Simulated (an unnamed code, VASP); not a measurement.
# MoSe2 (MoSe2, cleavage plane) in two plane-wave programs, part 2 of 3

Wanted: the spread between two codes on one cell, functional and k mesh.  The structure shown is the end of the unnamed-code relaxation below.

VASP 6.6.1 and the unnamed code.

So far: Starting point; the unnamed code: relaxation, PBE with D3(BJ).

### Step 3. VASP: single point, PBE with D3(BJ)

Level of this step: PBE with D3(BJ), no spin polarisation; plane waves and PAW (Se, Mo_sv) (VASP).

The same cell, functional, mesh and smearing now go to VASP, with its own data sets and cutoff.

Lines of VASP's logs that name or quote its potential files are left out.

Contents of INCAR:

```
SYSTEM = MoSe2
PREC = Accurate
ENCUT = 400
EDIFF = 1E-06
NELM = 100
ISMEAR = -1
SIGMA = 0.01
LREAL = .FALSE.
ALGO = Normal
GGA = PE
IVDW = 12
NBANDS = 64
LASPH = .TRUE.
LORBIT = 11
LWAVE = .FALSE.
LCHARG = .FALSE.
KPAR = 4
ISIF = 0
LDIPOL = .TRUE.
IDIPOL = 3
DIPOL = 0.5 0.5 0.5
LVHAR = .TRUE.
```

Contents of POSCAR:

```
MoSe2
1.0
    3.3222601882      0.0000000000      0.0000000000
   -1.6611300941      2.8771617210      0.0000000000
    0.0000000000      0.0000000000     39.6249379634
Se Mo
8 4
Direct
    0.0000000000      0.0000000000      0.2128369215
    0.0000000000      0.0000000000      0.2966019416
    0.6666666667      0.3333333333      0.3726721276
    0.6666666667      0.3333333333      0.4563283211
    0.0000000000      0.0000000000      0.5436716789
    0.0000000000      0.0000000000      0.6273041549
    0.6666666667      0.3333333333      0.7033854022
    0.6666666667      0.3333333333      0.7871522177
    0.6666666667      0.3333333333      0.2547265545
    0.0000000000      0.0000000000      0.4145268290
    0.6666666667      0.3333333333      0.5854446546
    0.0000000000      0.0000000000      0.7452618486
```

Contents of KPOINTS:

```
Automatic mesh
0
Gamma
12 12 1
0 0 0
```

Potentials, in the order of the species: Se and Mo_sv (PBE family, release 64).

Launch:

```bash
$ mpirun -np 4 vasp_std
```

Numbers of over 12 decimals in the logs are rounded to 6 here.

Output:

```text
[banner, memory and clock lines left out]
running    4 mpi-ranks, on    1 nodes
 distrk:  each k-point on    1 cores,    4 groups
 distr:  one band on    1 cores,    1 groups

 POSCAR found type information on POSCAR SeMo
 POSCAR found :  2 types and      12 ions
 LDA part: xc-table for (Slater+PW92), standard interpolation
 POSCAR, INCAR and KPOINTS ok, starting setup
 FFT: planning ... GRIDC
 FFT: planning ... GRID_SOFT
 FFT: planning ... GRID
 WAVECAR not read
 entering main loop
       N       E                     dE             d eps       ncg     rms          rms(c)
DAV:   1     0.764566750544E+03    0.76457E+03   -0.50109E+04  3048   0.117E+03
DAV:   2    -0.270306237113E+02   -0.79160E+03   -0.76908E+03  2992   0.312E+02
DAV:   3    -0.815587372325E+02   -0.54528E+02   -0.53453E+02  2936   0.711E+01
DAV:   4    -0.838194022844E+02   -0.22607E+01   -0.22460E+01  3264   0.131E+01
DAV:   5    -0.838769011705E+02   -0.57499E-01   -0.57398E-01  3120   0.203E+00    0.344E+01
DAV:   6    -0.813871490882E+02    0.24898E+01   -0.29673E+01  2712   0.205E+01    0.106E+01
DAV:   7    -0.807841226733E+02    0.60303E+00   -0.19976E+01  2656   0.156E+01    0.959E+00
DAV:   8    -0.798043706299E+02    0.97975E+00   -0.34791E+00  2944   0.709E+00    0.245E+00
DAV:   9    -0.798238658826E+02   -0.19495E-01   -0.46099E-01  3064   0.216E+00    0.155E+00
DAV:  10    -0.798044629469E+02    0.19403E-01   -0.90127E-02  3016   0.123E+00    0.282E-01
DAV:  11    -0.798045949825E+02   -0.13204E-03   -0.60939E-03  3336   0.285E-01    0.145E-01
DAV:  12    -0.798042182618E+02    0.37672E-03   -0.11275E-03  3032   0.140E-01    0.724E-02
DAV:  13    -0.798041493897E+02    0.68872E-04   -0.29930E-04  3008   0.666E-02    0.265E-02
DAV:  14    -0.798041427295E+02    0.66602E-05   -0.97903E-05  2912   0.318E-02    0.186E-02
[...]
DAV:  20    -0.798044803935E+02   -0.13595E-04   -0.82974E-07  1896   0.177E-03    0.891E-04
DAV:  21    -0.798044887548E+02   -0.83613E-05   -0.26799E-07  1808   0.108E-03    0.482E-04
DAV:  22    -0.798044936387E+02   -0.48839E-05   -0.18032E-07  1752   0.743E-04    0.358E-04
DAV:  23    -0.798044967258E+02   -0.30871E-05   -0.19530E-07  1792   0.604E-04    0.268E-04
DAV:  24    -0.798045025202E+02   -0.57944E-05   -0.13731E-07  1704   0.527E-04    0.139E-04
DAV:  25    -0.798045050594E+02   -0.25393E-05   -0.82128E-08  1672   0.376E-04    0.952E-05
DAV:  26    -0.798045061855E+02   -0.11261E-05   -0.37207E-08  1600   0.273E-04    0.525E-05
DAV:  27    -0.798045066437E+02   -0.45819E-06   -0.24519E-08  1544   0.196E-04
   1 F= -.84935280E+02 E0= -.84935280E+02  d E =-.635630E-14
```

From OUTCAR (step 3):

```text
ion  position               nearest neighbor table
   1  0.000  0.000  0.213-   9 2.54   9 2.54   9 2.54
   2  0.000  0.000  0.297-   9 2.54   9 2.54   9 2.54
   3  0.667  0.333  0.373-  10 2.54  10 2.54  10 2.54
   4  0.667  0.333  0.456-  10 2.53  10 2.53  10 2.53
   5  0.000  0.000  0.544-  11 2.53  11 2.53  11 2.53
   6  0.000  0.000  0.627-  11 2.54  11 2.54  11 2.54
   7  0.667  0.333  0.703-  12 2.54  12 2.54  12 2.54
   8  0.667  0.333  0.787-  12 2.54  12 2.54  12 2.54
   9  0.667  0.333  0.255-   2 2.54   2 2.54   2 2.54   1 2.54   1 2.54   1 2.54
  10  0.000  0.000  0.415-   4 2.53   4 2.53   4 2.53   3 2.54   3 2.54   3 2.54
  11  0.667  0.333  0.585-   5 2.53   5 2.53   5 2.53   6 2.54   6 2.54   6 2.54
  12  0.000  0.000  0.745-   7 2.54   7 2.54   7 2.54   8 2.54   8 2.54   8 2.54

  LATTYP: Found a hexagonal cell.
 ALAT       =     3.3222601882
 C/A-ratio  =    11.9271025503

 Subroutine GETGRP returns: Found  6 space group operations
 (whereof  6 operations were pure point group operations)

The static configuration has the point symmetry C_3v.

 Found     19 irreducible k-points:

   k-points           NKPTS =     19   k-points in BZ     NKDIM =     19   number of bands    NBANDS=     64

   dimension x,y,z NGX =    24 NGY =   24 NGZ =  270
   dimension x,y,z NGXF=    48 NGYF=   48 NGZF=  540

   ENCUT  =  400.0 eV  29.40 Ry    5.42 a.u.   5.42  5.42 64.62*2*pi/ulx,y,z

   NELECT =     104.0000    total number of electrons

 k-points in reciprocal lattice and weights: Automatic mesh
   0.00000000  0.00000000  0.00000000       0.007
   0.08333333  0.00000000  0.00000000       0.042
   0.16666667 -0.00000000  0.00000000       0.042
   0.25000000  0.00000000  0.00000000       0.042
   0.33333333 -0.00000000  0.00000000       0.042
   0.41666667 -0.00000000  0.00000000       0.042
   0.50000000  0.00000000  0.00000000       0.021
   0.08333333  0.08333333  0.00000000       0.042
   0.16666667  0.08333333  0.00000000       0.083
[...]
0.33333333  0.25000000  0.00000000       0.083
   0.33333333  0.33333333  0.00000000       0.014

 dipolmoment           0.000000      0.000000     -0.000082 electrons x Angstroem

 average (electrostatic) potential at core
       1 -56.1313       2 -56.1575       3 -56.1619       4 -56.1431       5 -56.1443
       6 -56.1633       7 -56.1590       8 -56.1328       9 -79.6368      10 -79.6368
      11 -79.6377      12 -79.6384

 E-fermi :   2.6290

 k-point     1 :       0.0000    0.0000    0.0000
  band No.  band energies     occupation
    ...
     48       1.0780      2.00000
     49       1.4961      2.00000
     50       1.8901      2.00000
     51       2.3144      2.00000
     52       2.3574      2.00000
     53       4.7227      0.00000
     54       4.7227      0.00000
     55       4.7255      0.00000
     56       4.7255      0.00000
     57       4.7742      0.00000
    ...

 k-point     2 :       0.0833    0.0000    0.0000
  band No.  band energies     occupation
    ...
     48       1.2988      2.00000
     49       1.5033      2.00000
     50       1.8662      2.00000
     51       2.1761      2.00000
     52       2.1996      2.00000
     53       4.5115      0.00000
     54       4.5158      0.00000
     55       4.5181      0.00000
     56       4.5335      0.00000
     57       4.6308      0.00000
    ...

 k-point     3 :       0.1667   -0.0000    0.0000
  band No.  band energies     occupation
    ...
     48       1.2853      2.00000
     49       1.4235      2.00000
     50       1.6206      2.00000
     51       1.7198      2.00000
     52       1.7248      2.00000
     53       3.9304      0.00000
     54       4.0159      0.00000
     55       4.1149      0.00000
     56       4.2020      0.00000
     57       4.2138      0.00000
    ...

 Edisp (eV)   -5.13077

  energy-cutoff  :      400.00
  volume of cell :      378.76
      direct lattice vectors                 reciprocal lattice vectors
     3.322260188  0.000000000  0.000000000     0.300999905  0.173782376  0.000000000
    -1.661130094  2.877161721  0.000000000     0.000000000  0.347564752  0.000000000
     0.000000000  0.000000000 39.624937963     0.000000000  0.000000000  0.025236633

 POSITION                                       TOTAL-FORCE (eV/Angst)
 -----------------------------------------------------------------------------------
      0.00000      0.00000      8.43365         0.000000     -0.000000     -0.039817
      0.00000      0.00000     11.75283         0.000000      0.000000      0.038176
      1.66113      0.95905     14.76711        -0.000000      0.000000     -0.040992
      1.66113      0.95905     18.08198        -0.000000      0.000000      0.180609
      0.00000      0.00000     21.54296        -0.000000     -0.000000     -0.197180
      0.00000      0.00000     24.85689        -0.000000     -0.000000      0.040264
      1.66113      0.95905     27.87160        -0.000000     -0.000000     -0.037763
      1.66113      0.95905     31.19086        -0.000000     -0.000000      0.039329
      1.66113      0.95905     10.09352         0.000000     -0.000000     -0.002928
      0.00000      0.00000     16.42560        -0.000000     -0.000000     -0.000410
      1.66113      0.95905     23.19821        -0.000000      0.000000      0.018021
      0.00000      0.00000     29.53095         0.000000     -0.000000      0.002690
 -----------------------------------------------------------------------------------
    total drift:                               -0.000001      0.000000      0.000009

  FREE ENERGIE OF THE ION-ELECTRON SYSTEM (eV)
  ---------------------------------------------------
  free  energy   TOTEN  =       -84.9352804462 eV

  energy  without entropy=      -84.9352804462  energy(sigma->0) =      -84.93528045

 vacuum level on the upper side and lower side of the slab         7.291         7.292

 total charge
# of ion       s       p       d       tot
------------------------------------------
    1        1.477   2.327   0.061   3.865
    2        1.480   2.325   0.063   3.868
    3        1.480   2.325   0.063   3.868
    4        1.478   2.326   0.062   3.867
    5        1.478   2.327   0.062   3.867
    6        1.480   2.325   0.063   3.868
    7        1.480   2.325   0.063   3.868
    8        1.477   2.327   0.061   3.865
    9        2.271   6.182   3.931  12.384
   10        2.272   6.182   3.934  12.388
   11        2.272   6.182   3.935  12.389
   12        2.271   6.182   3.931  12.384
--------------------------------------------------
tot         20.917  43.333  16.230  80.479

[... 3 further parts left out ...]
```

This run has no spin polarisation, although Mo can carry a moment.

### Step 4. Comparison

Known differences besides the PAW data sets themselves: the data sets hold 184 valence electrons in the unnamed code (default PAW (the set named soft_2) files) and 104 in VASP; the cutoff is 420 eV in the unnamed code and 400 eV in VASP. Total energies have different zeros and are not compared.

Compared:

| quantity | unnamed code | VASP | difference |
| --- | --- | --- | --- |
| gap on the k mesh (eV) | 0.938 | 0.934 | +0.004 |

Forces on 10 of the 12 atoms, picked by the larger force of the two programs (eV/Å; atoms numbered as in POSCAR):

```
atom       unnamed x, y, z          VASP x, y, z
 Se1  0.000, 0.000, -0.003  0.000, 0.000, -0.040
 Se2   0.000, 0.000, 0.001   0.000, 0.000, 0.038
 Se3  0.000, 0.000, -0.004  0.000, 0.000, -0.041
 Se4   0.000, 0.000, 0.143   0.000, 0.000, 0.181
 Se5  0.000, 0.000, -0.160  0.000, 0.000, -0.197
 Se6   0.000, 0.000, 0.003   0.000, 0.000, 0.040
 Se7  0.000, 0.000, -0.001  0.000, 0.000, -0.038
 Se8   0.000, 0.000, 0.002   0.000, 0.000, 0.039
 Mo9  0.000, 0.000, -0.002  0.000, 0.000, -0.003
Mo11   0.000, 0.000, 0.018   0.000, 0.000, 0.018
```

The forces differ by 18 meV/Å r.m.s., which is 36.9 % of the r.m.s. force of 0.05 eV/Å (both taken over all components).

### Step 5. Further runs

The difference is large enough to ask for its cause, so further runs change the set-up of one program at a time, as the table lists.

```csv
run,r.m.s. force difference (meV/Å)
as above,18
VASP with the data sets Se_GW and Mo_sv_GW and a cutoff of 560 eV,9.9
```

### Step 6. VASP: single point, PBE, spin-orbit coupling

A single point gives forces, pressure and levels at one fixed geometry, so differences don't come from the geometry; what else differs is listed under the comparison.

Contents of INCAR:

```
SYSTEM = MoSe2
PREC = Accurate
ENCUT = 400
EDIFF = 1E-06
NELM = 100
ISMEAR = 0
SIGMA = 0.01
LREAL = .FALSE.
ALGO = Normal
GGA = PE
LNONCOLLINEAR = .TRUE.
MAGMOM = 0 0 0 0 0 0 0 0 0 0 0 0 0 0 0 0 0 0
NBANDS = 64
GGA_COMPAT = .FALSE.
LASPH = .TRUE.
LSORBIT = .TRUE.
LMAXMIX = 4
LORBIT = 11
LWAVE = .FALSE.
LCHARG = .FALSE.
KPAR = 4
ISIF = 2
```

Contents of POSCAR:

```
MoSe2
1.0
    3.3222601882      0.0000000000      0.0000000000
   -1.6611300941      2.8771617210      0.0000000000
    0.0000000000      0.0000000000     13.5429565500
Se Mo
4 2
Direct
    0.0000000000      0.0000000000      0.0000000000
    0.0000000000      0.0000000000      0.2444446402
    0.3333333400      0.6666666800      0.5000000005
    0.3333333400      0.6666666800      0.7444446397
    0.3333333400      0.6666666800      0.1222223201
    0.0000000000      0.0000000000      0.6222223196
```

Contents of KPOINTS:

```
Automatic mesh
0
Gamma
10 10 2
0 0 0
```

Launch:

```bash
$ mpirun -np 4 vasp_ncl
```

Output:

```text
[banner, memory and clock lines left out]
running    4 mpi-ranks, on    1 nodes
[...]
LDA part: xc-table for (Slater+PW92), standard interpolation
 POSCAR, INCAR and KPOINTS ok, starting setup
[...]
entering main loop
       N       E                     dE             d eps       ncg     rms          rms(c)
DAV:   1     0.403165577637E+03    0.40317E+03   -0.25024E+04  4168   0.123E+03
DAV:   2    -0.143678067551E+02   -0.41753E+03   -0.40399E+03  4520   0.338E+02
DAV:   3    -0.414075566487E+02   -0.27040E+02   -0.26528E+02  4368   0.739E+01
DAV:   4    -0.422380038554E+02   -0.83045E+00   -0.82406E+00  4648   0.118E+01
[...]
DAV:  14    -0.402240224420E+02   -0.10053E-04   -0.12773E-05  3664   0.156E-02    0.813E-03
DAV:  15    -0.402240240542E+02   -0.16122E-05   -0.25238E-06  3632   0.763E-03    0.247E-03
DAV:  16    -0.402240245235E+02   -0.46924E-06   -0.87389E-07  2816   0.512E-03
   1 F= -.40224025E+02 E0= -.40224025E+02  d E =-.127809E-53  mag=     0.0000    -0.0000     0.0000
```

Hardware: 4 MPI ranks of Intel Xeon 6975P-C (Granite Rapids), shared host.

From OUTCAR (step 6):

```text
  Total        0.5220188      0.5220188      1.9261391      0.0000000      0.0000000     -0.0000000
  in kB        6.4607858      6.4607858     23.8389338      0.0000000      0.0000000     -0.0000000
  external PRESSURE =      12.2535018 kB  Pullay stress =       0.0000000 kB

 POSITION                                       TOTAL-FORCE (eV/Angst)
 -----------------------------------------------------------------------------------
      0.00000      0.00000      0.00000         0.000000     -0.000000     -0.222325
      0.00000      0.00000      3.31050        -0.000000      0.000000      0.222325
      0.00000      1.91811      6.77148        -0.000000      0.000000     -0.222325
      0.00000      1.91811     10.08198        -0.000000      0.000000      0.222325
      0.00000      1.91811      1.65525         0.000000      0.000000      0.000000
      0.00000      0.00000      8.42673        -0.000000     -0.000000      0.000000
 -----------------------------------------------------------------------------------
    total drift:                               -0.000000     -0.000097     -0.000024

  FREE ENERGIE OF THE ION-ELECTRON SYSTEM (eV)
  ---------------------------------------------------
  free  energy   TOTEN  =       -40.2240245235 eV

  energy  without entropy=      -40.2240245235  energy(sigma->0) =      -40.22402452

 magnetization (x)
# of ion       s       p       d       tot
------------------------------------------
    1        0.000  -0.000   0.000  -0.000
    2       -0.000  -0.000   0.000  -0.000
    3        0.000  -0.000   0.000  -0.000
    4        0.000   0.000  -0.000   0.000
    5        0.000   0.000   0.000   0.000
    6       -0.000  -0.000   0.000   0.000
--------------------------------------------------
tot         -0.000  -0.000   0.000  -0.000

 magnetization (y)
# of ion       s       p       d       tot
------------------------------------------
    1        0.000  -0.000   0.000  -0.000
    2        0.000   0.000   0.000   0.000
    3        0.000   0.000   0.000   0.000
    4        0.000   0.000   0.000   0.000
    5       -0.000  -0.000   0.000   0.000
    6       -0.000   0.000   0.000   0.000
--------------------------------------------------
tot          0.000   0.000   0.000   0.000

 magnetization (z)
# of ion       s       p       d       tot
------------------------------------------
    1       -0.000   0.000  -0.000   0.000
    2        0.000  -0.000   0.000  -0.000
    3        0.000   0.000   0.000   0.000
    4       -0.000  -0.000  -0.000  -0.000
    5        0.000   0.000  -0.000   0.000
    6       -0.000   0.000   0.000   0.000
--------------------------------------------------
tot          0.000   0.000   0.000   0.000

[... 3 further parts left out ...]
[key lines of the parts left out:]
E-fermi :   5.7239
```

The run ends at a pressure of 1.23 GPa, with forces up to 0.22 eV/Å.

### Step 7. The unnamed code: single point, PBE, spin-orbit coupling

The same cell, functional and mesh now go to the unnamed code, which takes its cutoff from its data sets.

The cell is taken from a series of runs on this material, whose earlier steps may have relaxed or scaled it; both programs get it as it stands.

Contents of input.yaml:

```yaml
crystal:
  lattice:
    - [3.3222601882, 0.0, 0.0]
    - [-1.6611300941, 2.877161721, 0.0]
    - [0.0, 0.0, 13.54295655]
  atoms:
    - { symbol: Se, position: [0.0, 0.0, 0.0] }
    - { symbol: Mo, position: [0.33333334, 0.66666668, 0.1222223201] }
    - { symbol: Se, position: [0.0, 0.0, 0.2444446402] }
    - { symbol: Se, position: [0.33333334, 0.66666668, 0.5000000005] }
    - { symbol: Mo, position: [0.0, 0.0, 0.6222223196] }
    - { symbol: Se, position: [0.33333334, 0.66666668, 0.7444446397] }
hamiltonian:
  xc: pbe
  pseudopotentials: { kind: paw_fr }
kpoints:
  mp_grid: { grid: [10, 10, 2] }
scf:
  occupations: { method: fixed }
  convergence: { dr2_threshold: 1.0e-09 }
output:
  eigenvalues: true
magnetization:
  noncollinear: true
  spin_orbit: true
checkpoint:
  write: pbe_soc.b.run
  compress: false
  write_wavefunctions: false
```

Launch:

```bash
$ dft run input.yaml --threads 4 --pin off --max-ram 8192MiB --backend cpu --events-out ev --progress --plain --runs-dir out
```

Output:

```text
[...]
non-collinear run that drives no moment, with spin-orbit: no starting moment large enough to seed its density (crystal.atoms[].spin), no starting occupations that ask for one, no magnetisation constraint and no magnetic field, so the semilocal B_xc is pinned to zero
Crystal: 6 atoms, lattice volume = 129.453 Å³
Basis set: ecut = 420 eV, 2541 PW (Γ)
[...]
k-point 0: bands = [... 88 lower, 10.3863, 10.3863, 11.2179, 11.2179, 13.5931, 13.5931, 13.6270, 13.6270, ... 16 higher]
  k-point 1: bands = [... 88 lower, 11.0197, 11.0197, 11.0197, 11.0197, 13.6064, 13.6064, 13.6064, 13.6064, ... 16 higher]
  k-point 2: bands = [... 88 lower, 10.4885, 10.4885, 11.0307, 11.0307, 13.3741, 13.3741, 13.4183, 13.4183, ... 16 higher]
  k-point 27: bands = [... 88 lower, 10.7200, 10.7200, 10.8917, 10.8917, 12.4451, 12.4451, 12.4522, 12.4522, ... 16 higher]
[key lines of the parts left out:]
SCF converged after 11 iterations
Magnetization: |M| = 0.0000 μB,  M = (+0.0000, +0.0000, +0.0000) μB
Free energy (F): -31795.431745 eV
Fermi energy:    11.217936 eV
```

Run time: 26 s. Hardware: 4 threads of Arm Neoverse V1, shared host; peak memory 1.4 GiB.

### Step 8. Side by side

What differs besides the data sets and the points named for the pairs above, as far as they apply: spin-orbit coupling enters by fully relativistic files in the unnamed code and inside the spheres in VASP; fixed occupations in the unnamed code, narrow Gaussian smearing in VASP; the data sets hold 92 valence electrons in the unnamed code (fully relativistic PAW (standard-fr) files) and 52 in VASP. Total energies have different zeros and are not compared.

Compared:

| quantity | unnamed code | VASP | difference |
| --- | --- | --- | --- |
| gap on the k mesh (eV) | 1.059 | 1.056 | +0.003 |

### Step 9. Looking for the cause

How far does this hang on the set-up? Further runs change one program's set-up at a time, as the table lists.

```
                                                              run  difference in gap on the k mesh (eV)
                                                         as above                                0.0031
VASP with the data sets Se_GW and Mo_sv_GW and a cutoff of 560 eV                                0.0048
```

(Part 2 of 3 ends here.)

[Lines on the potential files, build, host, timing and source positions are cut from VASP's logs without a mark.]

[Logs are printed without paths, hosts, clocks, repeated set-up lines and the standing remarks that a program may print on its own settings, such as how far it seeks lower states.]

[Hosts, paths, dates, database ids (printed as entryN), source tags and the programs' standing remarks are cut or masked in the printed files.]
